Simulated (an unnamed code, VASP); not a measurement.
## RbW3O9 (Cccm): VASP beside the unnamed code

Aim: how closely do two programs agree when they are given the same cell, functional and k mesh? The structure shown is the start of the unnamed-code relaxation below; VASP solves that cell, so the two are compared at the walk's first step.

Main program and level: unnamed code; plane waves, with VASP 6.6.1 beside it; PBE.

### 1. Starting point

The structure is orthorhombic, space group Cccm (No. 66). Conventional cell: a = 7.523 Å, b = 13.087 Å, c = 7.794 Å, α = 90.00°, β = 90.00°, γ = 90.00°. Nearest to Rb lie 18 O at 3.37 to 3.77 Å. Nearest to W lie 6 O at 1.95 to 2.02 Å. Nearest to W lie 6 O at 1.92 to 1.95 Å. Nearest to W lie 6 O at 1.88 to 1.96 Å. O has 2 W at 1.88 to 2.02 Å and 2 Rb at 3.77 Å nearest. Nearest to O lie 2 W at 1.95 Å and 2 Rb at 3.76 Å. Farther neighbours and most contacts between anions are not listed.

### 2. The unnamed code: relaxation, PBE

The unnamed code runs on its default PAW (the set named soft_2) files.

The two programs are compared at the cell with which this relaxation starts, whose forces are those of its first step.

input.yaml reads:

```yaml
crystal:
  lattice:
    - [3.761328, -6.543259, 0.0]
    - [3.761328, 6.543259, 0.0]
    - [0.0, 0.0, 7.794461]
  atoms:
    - { symbol: Rb, position: [0.5, 0.5, 0.25] }
    - { symbol: Rb, position: [0.5, 0.5, 0.75] }
    - { symbol: W, position: [0.5, 0.0, 0.0], spin: 0.5 }
    - { symbol: W, position: [0.0, 0.0, 0.0], spin: 0.5 }
    - { symbol: W, position: [0.0, 0.5, 0.5], spin: 0.5 }
    - { symbol: W, position: [0.5, 0.0, 0.5], spin: 0.5 }
    - { symbol: W, position: [0.0, 0.0, 0.5], spin: 0.5 }
    - { symbol: W, position: [0.0, 0.5, 0.0], spin: 0.5 }
    - { symbol: O, position: [0.0, 0.5, 0.241025] }
    - { symbol: O, position: [0.0, 0.0, 0.75] }
    - { symbol: O, position: [0.5, 0.0, 0.741025] }
    - { symbol: O, position: [0.5, 0.0, 0.258975] }
    - { symbol: O, position: [0.0, 0.0, 0.25] }
    - { symbol: O, position: [0.0, 0.5, 0.758975] }
    - { symbol: O, position: [0.289024, 0.078767, 0.5] }
    - { symbol: O, position: [0.710089, 0.289012, 0.0] }
    - { symbol: O, position: [0.921233, 0.710976, 0.0] }
    - { symbol: O, position: [0.710976, 0.921233, 0.5] }
    - { symbol: O, position: [0.710988, 0.289911, 0.5] }
    - { symbol: O, position: [0.289911, 0.710988, 0.0] }
    - { symbol: O, position: [0.284616, 0.079286, 0.0] }
    - { symbol: O, position: [0.078767, 0.289024, 0.0] }
    - { symbol: O, position: [0.715384, 0.920714, 0.0] }
    - { symbol: O, position: [0.289012, 0.710089, 0.5] }
    - { symbol: O, position: [0.920714, 0.715384, 0.5] }
    - { symbol: O, position: [0.079286, 0.284616, 0.5] }
magnetization:
  spin_polarized: true
basis:
  ecutwfc: 420
  xc_grid: 2
hamiltonian:
  xc: pbe
kpoints:
  mp_grid: { grid: [4, 4, 4] }
scf:
  occupations: { method: fermi_dirac, width: 0.01 }
  max_iter: 150
output:
  forces: true
  stress: true
relax:
  f_tol: 0.01
  max_steps: 60
  cell: {}
checkpoint:
  write: "../pbe.run"
  compress: false
  write_wavefunctions: false
  write_every: 100000
```

Started as:

```console
> dft run input.yaml --threads 4 --pin off --max-ram 5652MiB --backend cpu --events-out ev --progress --plain --runs-dir out
```

Numbers of over 12 decimals in the logs are rounded to 6 here.

Log:

```text
Engine: dft, aarch64-unknown-linux-gnu
Pseudopotentials: kind: paw
Pseudopotential: Rb, paw, valence charge 9, recommended cutoff 420 eV (normal), Rb.paw
Pseudopotential: W, paw, valence charge 14, recommended cutoff 420 eV (normal), W.paw
Pseudopotential: O, paw, valence charge 6, recommended cutoff 420 eV (normal), O.paw
Functional definition: PBE
  parameter kappa = 0.804
  parameter beta = 0.066725
  exchange = pbe_x(kappa = kappa, mu = beta*pi^2/3)
  correlation = pbe_c(beta = beta)
Crystal: 26 atoms, lattice volume = 383.664 Å³
Basis set: ecut = 420 eV, 7499 PW (Γ), exchange–correlation on 108×108×108 points (8 copies of the dense FFT grid, shifted against one another)
Bands: 133, of which v1, the nominal top of the filled ones, is band 105 counted from 1 (104 counted from 0)
Symmetry: 8 space group operations
Space group: Cccm (ITA 66), of the structure as read, at distance tolerance 7.3e-5 Å
Magnetic group: BNS 66.491 (UNI 589), of the structure as read, at distance tolerance 7.3e-5 Å
k-points: 21 of 64
Non-local potential: Rb, projectors of the file, l = 0: 3, l = 1: 2, l = 2: 2
Non-local potential: W, projectors of the file, l = 0: 3, l = 1: 2, l = 2: 2, l = 3: 1
Non-local potential: O, projectors of the file, l = 0: 2, l = 1: 2, l = 2: 1
PAW form: soft (Blöchl's): semilocal exchange-correlation on the pseudo side does not see the compensation charge
PAW one-centre angular grid: Rb, 110 points (default); XC on 64 Gauss nodes
PAW one-centre angular grid: W, 590 points (default); XC on 64 Gauss nodes
PAW one-centre angular grid: O, 110 points (default); XC on 64 Gauss nodes
Initial density: superposition of atomic densities (chi_scale 0.1, normalization cell, long waves kept (reshape's long-wave potential 0.17 eV rms))
Starting moments: Σ|m| = 3 μB on 6 of 26 sites
Initial wavefunctions: pseudopotential atomic-orbital guess
Functional: x = pbe(κ = 0.804, μ = 0.219515), c = pbe(β = 0.066725)
SCF iter   1: F=—  HF=-79075.743404 eV  |F-HF|=—  |Δ(HF+E_count)|=         —  Δρ=4.51e-2 (↑4.51e-2 ↓4.49e-2)  dr2=3.81e1  dr2_m=8.37e-2  M=1.232 μB ∫|m|=1.829 μB  β_m=0.30  ethr=3.10e-3  ⟨swp⟩=5.5  Hψ=22232  notcnv=0  defer=293
Mixer restart at iter 1: flushing history
preconditioner: auto → Kerker (q_TF=auto, 2.468 Å⁻¹)  [metal: Δε(μ)=0.003 eV  Ē_g=11.999 eV  σ=0.010 eV  W_gap=0.08  n_scr=84 (ndim 8)  ℏωp=23.8 eV  f_vac=0.020  D(μ)=10.53/eV (n_scr^D=70)]
spin=Collinear: Kerker preconditioning applied to the charge; magnetization (m = ρ↑ − ρ↓) channel mixes plain (no charge-response kernel on spin).
SCF iter   2: F=—  HF=-79073.041388 eV  |F-HF|=—  |Δ(HF+E_count)|=    2.70e0  Δρ=2.66e-2 (↑2.66e-2 ↓2.50e-2)  dr2=1.43e1  dr2_m=5.64e-2  M=0.936 μB ∫|m|=1.593 μB  β_m=0.47  ethr=3.10e-3  ⟨swp⟩=2.0  Hψ=9731  notcnv=0  defer=849
SCF iter   3: F=—  HF=-79070.704284 eV  |F-HF|=—  |Δ(HF+E_count)|=    2.34e0  Δρ=1.15e-2 (↑1.15e-2 ↓1.02e-2)  dr2=3.19e0  dr2_m=2.71e-2  M=0.353 μB ∫|m|=1.021 μB  β_m=0.73  ethr=3.10e-3  ⟨swp⟩=2.4  Hψ=9263  notcnv=0  defer=858
SCF iter   4: F=—  HF=-79070.145234 eV  |F-HF|=—  |Δ(HF+E_count)|=   5.59e-1  Δρ=3.85e-3 (↑3.34e-3 ↓3.85e-3)  dr2=8.66e-1  dr2_m=4.26e-3  M=0.123 μB ∫|m|=0.351 μB  β_m=0.87  ethr=1.52e-3  ⟨swp⟩=2.0  Hψ=9478  notcnv=0  defer=897
SCF iter   5: F=—  HF=-79069.933145 eV  |F-HF|=—  |Δ(HF+E_count)|=   2.12e-1  Δρ=4.13e-3 (↑4.13e-3 ↓4.07e-3)  dr2=4.89e-1  dr2_m=1.62e-4  M=0.083 μB ∫|m|=0.097 μB  β_m=0.80  ethr=4.12e-4  ⟨swp⟩=2.0  Hψ=8355  notcnv=0  defer=897
SCF iter   6: F=—  HF=-79069.810066 eV  |F-HF|=—  |Δ(HF+E_count)|=   1.23e-1  Δρ=2.36e-3 (↑2.14e-3 ↓2.36e-3)  dr2=1.25e-1  dr2_m=9.42e-4  M=0.004 μB ∫|m|=0.062 μB  β_m=0.81  ethr=2.33e-4  ⟨swp⟩=2.1  Hψ=9036  notcnv=0  defer=902
SCF iter   7: F=—  HF=-79069.789653 eV  |F-HF|=—  |Δ(HF+E_count)|=         —  Δρ=9.66e-4 (↑8.11e-4 ↓9.66e-4)  dr2=2.18e-2  dr2_m=5.55e-4  M=-0.034 μB ∫|m|=0.090 μB  β_m=0.81  ethr=5.97e-5  ⟨swp⟩=2.1  Hψ=8831  notcnv=0  defer=896
Mixer restart at iter 7: flushing history
SCF iter   8: F=—  HF=-79069.793787 eV  |F-HF|=—  |Δ(HF+E_count)|=   4.13e-3  Δρ=5.47e-4 (↑5.47e-4 ↓5.21e-4)  dr2=1.12e-2  dr2_m=1.12e-4  M=-0.028 μB ∫|m|=0.054 μB  β_m=0.90  ethr=1.04e-5  ⟨swp⟩=2.0  Hψ=7826  notcnv=0  defer=896
SCF iter   9: F=—  HF=-79069.796825 eV  |F-HF|=—  |Δ(HF+E_count)|=   3.04e-3  Δρ=6.86e-4 (↑6.73e-4 ↓6.86e-4)  dr2=1.02e-2  dr2_m=6.80e-6  M=-0.019 μB ∫|m|=0.024 μB  β_m=0.76  ethr=5.34e-6  ⟨swp⟩=2.0  Hψ=8854  notcnv=0  defer=896
SCF iter  10: F=—  HF=-79069.795951 eV  |F-HF|=—  |Δ(HF+E_count)|=   8.74e-4  Δρ=2.12e-4 (↑2.12e-4 ↓1.95e-4)  dr2=2.45e-3  dr2_m=1.28e-5  M=-0.011 μB ∫|m|=0.013 μB  β_m=0.88  ethr=4.88e-6  ⟨swp⟩=2.0  Hψ=8572  notcnv=0  defer=896
[...]
iter 1 solved again at ethr=1.23e-8 eV; its pass at ethr=3.10e-3 eV (dr2=2.58e-5 eV) is discarded
SCF iter   1: F=—  HF=-79070.582137 eV  |F-HF|=—  |Δ(HF+E_count)|=         —  Δρ=5.39e-6 (↑5.39e-6 ↓5.36e-6)  dr2=6.56e-8  dr2_m=2.60e-10  M=0.000 μB ∫|m|=0.000 μB  β_m=0.65  ethr=1.23e-8  ⟨swp⟩=4.5  Hψ=43331  notcnv=0
[...]
the starting moments were not kept: the SCF closed with an absolute magnetisation of 2.8e-5 μB, where they sum to 3 μB in size (6 sites). That is at most 0.1 of that sum. Measured as dr2_m measures the in/out step, that magnetisation stands 3.9e-11 eV from none, at or under the dr2_threshold of 2.6e-10 eV: it is no larger than a step whose dr2_m would equal this threshold.
SCF 7 converged in 6 iterations: F = -79070.582210 eV  dr2 = 1.83e-10
relax step   7: F+E_penalty+E_count = -79070.58221038 eV  Δ(F+E_penalty+E_count) = +1.723e-3 eV  max|allowed force component| = 6.478e-4 eV/Å  Δτ_max = 0.0000 Å  P = -0.007 GPa  Ω = 370.105 Å³  stress off target by 8.43e-3 GPa  SCF on the basis re-selected at this cell (its energy is not comparable with the rows above)  (6 SCF iters)
basis re-selected at this cell: Δ(F+E_penalty+E_count) = +1.723e-3 eV, ΔP = -0.004 GPa vs the last step (what re-selecting the basis moved, of the pressure what is left beyond the Pulay correction that the steps carried, after the strain that the cell walked since its last selection, with what the two solves' SCF thresholds leave and, on support functions, any second-order correction that the steps lacked; it is no m [...]
SCF converged after 6 iterations
Magnetization: 0.0000 μB (105.0000 up, 105.0000 down)
Absolute magnetization: 0.0000 μB (∫|ρ↑−ρ↓|, with the PAW one-centre terms)
Spin contamination: 0.0000 ħ² per cell (⟨S²⟩ above its minimum at these occupations)
Per-site moments (μB) at R_I (Å): [(2.138980694789432e-9, 1.377998), (2.138980698243353e-9, 1.377998), (1.9092802626005873e-6, 0.792366), (1.909620674321341e-6, 0.792373), (1.909280262724159e-6, 0.792366), (1.91030703819441e-6, 0.792379), (1.909620674362103e-6, 0.792373), (1.9103070382826317e-6, 0.792379), (6.862868042104644e-8, 0.792366), (6.677573016841869e-8, 0.792373), (6.862868029990504e-8, 0.792366), (6.8628680 [...]
Free energy (F): -79070.582210 eV
Harris-Foulkes:  -79070.582210 eV  (|F-HF|=1.46e-10)
Internal energy: -79070.579798 eV  (E = F + TS)
E sigma→0 (E₀):  -79070.581004 eV
Entropy (-TS):   -0.002413 eV (-0.093 meV/atom)
Fermi energy:    9.009955 eV
--- Per-component energies (eV) ---
  E_band       = -1967.365530
  E_kinetic    = 6209.477372
  E_local      = -17483.338080  (includes V_loc(G=0)·N_el)
  E_nonlocal   = 1193.544583
  E_hartree    = 6475.612150
  E_xc         = -3177.093159
  E_vxc        = -3381.611755  (∫ρ·V_xc dr)
  E_paw        = -59449.122178  (= ΣΔE_a)
  E_vpaw       = -1456.705617  (= ΣTr[D̂ρ^β])
  E_aug_tail   = 0.043729  (compensation charges beyond the density's cutoff)
  E_ewald      = -12839.704216
  E_smearing   = -0.002413  (= −TS)
  E_closure    = -0.000000  (closes the sum)
  Σ components = -79070.582210   (vs F -79070.582210, Δ=0.00e0)
--- Forces (eV/Å), atoms counted from 1 ---
  atom   1  Rb     0.00000000     0.00000000    -0.00000000
  atom   2  Rb     0.00000000     0.00000000     0.00000000
  atom   3  W      0.00000000     0.00000000     0.00000000
  atom   4  W     -0.00000000     0.00000000     0.00000000
  atom   5  W      0.00000000    -0.00000000     0.00000000
  atom   6  W      0.00000000     0.00000000     0.00000000
  atom   7  W      0.00000000     0.00000000     0.00000000
  atom   8  W      0.00000000     0.00000000     0.00000000
  atom   9  O      0.00000000     0.00000000    -0.00064784
  atom  10  O      0.00000000     0.00000000     0.00000000
  atom  11  O      0.00000000     0.00000000    -0.00064784
  atom  12  O      0.00000000     0.00000000     0.00064784
  atom  13  O      0.00000000     0.00000000     0.00000000
  atom  14  O      0.00000000     0.00000000     0.00064784
  atom  15  O     -0.00020771    -0.00012443     0.00000000
  atom  16  O      0.00050784    -0.00015877     0.00000000
  atom  17  O      0.00020771    -0.00012443     0.00000000
  atom  18  O      0.00020771     0.00012443     0.00000000
  atom  19  O     -0.00050784    -0.00015877     0.00000000
  atom  20  O     -0.00050784     0.00015877     0.00000000
  atom  21  O      0.00026288    -0.00024890     0.00000000
  atom  22  O     -0.00020771     0.00012443     0.00000000
  atom  23  O     -0.00026288     0.00024890     0.00000000
  atom  24  O      0.00050784     0.00015877     0.00000000
  atom  25  O     -0.00026288    -0.00024890     0.00000000
  atom  26  O      0.00026288     0.00024890     0.00000000
  max |Σ_I F_I| component: 1.08e-19 eV/Å
--- Stress (GPa, compression-positive) ---
       -0.006878       0.000000       0.000000
        0.000000      -0.005317       0.000000
        0.000000       0.000000      -0.008427
  P = ⅓ Tr σ = -0.0069 GPa (-0.069 kbar)
--- Relaxed structure (5 steps of the walk, 5 accepted, 2 SCFs on fresh bases) ---
  F+E_penalty+E_count = -79070.58221038 eV   max|allowed force component| = 6.478e-4 eV/Å   (the final SCF, on the basis selected at the relaxed cell)
  cell:  # Å, volume = 370.1048 Å³
    - [3.728944, -6.458675, 0.0]
    - [3.728944, 6.458675, 0.0]
    - [0.0, 0.0, 7.683613]
  atoms:
    - { symbol: Rb, position: [0.5, 0.5, 0.25] }
    - { symbol: Rb, position: [0.5, 0.5, 0.75] }
    - { symbol: W, position: [0.5, 0.0, 0] }
    - { symbol: W, position: [0, 0, 0] }
    - { symbol: W, position: [0.0, 0.5, 0.5] }
    - { symbol: W, position: [0.5, 0.0, 0.5] }
    - { symbol: W, position: [0, 0, 0.5] }
    - { symbol: W, position: [0.0, 0.5, 0] }
    - { symbol: O, position: [0.0, 0.5, 0.250002] }
    - { symbol: O, position: [0, 0, 0.75] }
    - { symbol: O, position: [0.5, 0.0, 0.750002] }
    - { symbol: O, position: [0.5, 0.0, 0.249998] }
    - { symbol: O, position: [0, 0, 0.25] }
    - { symbol: O, position: [0.0, 0.5, 0.749998] }
    - { symbol: O, position: [0.288420, 0.076838, 0.5] }
    - { symbol: O, position: [0.711581, 0.288416, 0] }
    - { symbol: O, position: [0.923162, 0.711580, 0] }
    - { symbol: O, position: [0.711580, 0.923162, 0.5] }
    - { symbol: O, position: [0.711584, 0.288419, 0.5] }
    - { symbol: O, position: [0.288419, 0.711584, 0] }
    - { symbol: O, position: [0.288412, 0.076828, 0] }
    - { symbol: O, position: [0.076838, 0.288420, 0] }
    - { symbol: O, position: [0.711588, 0.923172, 0] }
    - { symbol: O, position: [0.288416, 0.711581, 0.5] }
    - { symbol: O, position: [0.923172, 0.711588, 0.5] }
    - { symbol: O, position: [0.076828, 0.288412, 0.5] }
```

Run time: 5.5 min. Hardware: 4 threads of Arm Neoverse V2, shared host.

Reading the cycles: dr2 is the Hartree energy of the density residual (eV), the measure of convergence; HF is the Harris–Foulkes estimate of the energy, which meets the free energy F at convergence.

(Continued in part 2 of 2.)

[Lines on the potential files, build, host, timing and source positions are cut from VASP's logs without a mark.]

[Logs are printed without paths, hosts, clocks, repeated set-up lines and the standing remarks that a program may print on its own settings, such as how far it seeks lower states.]

[Hosts, paths, dates, database ids (printed as entryN), source tags and the programs' standing remarks are cut or masked in the printed files.]

[VASP runs that did not converge can be left out without a line of their own.]
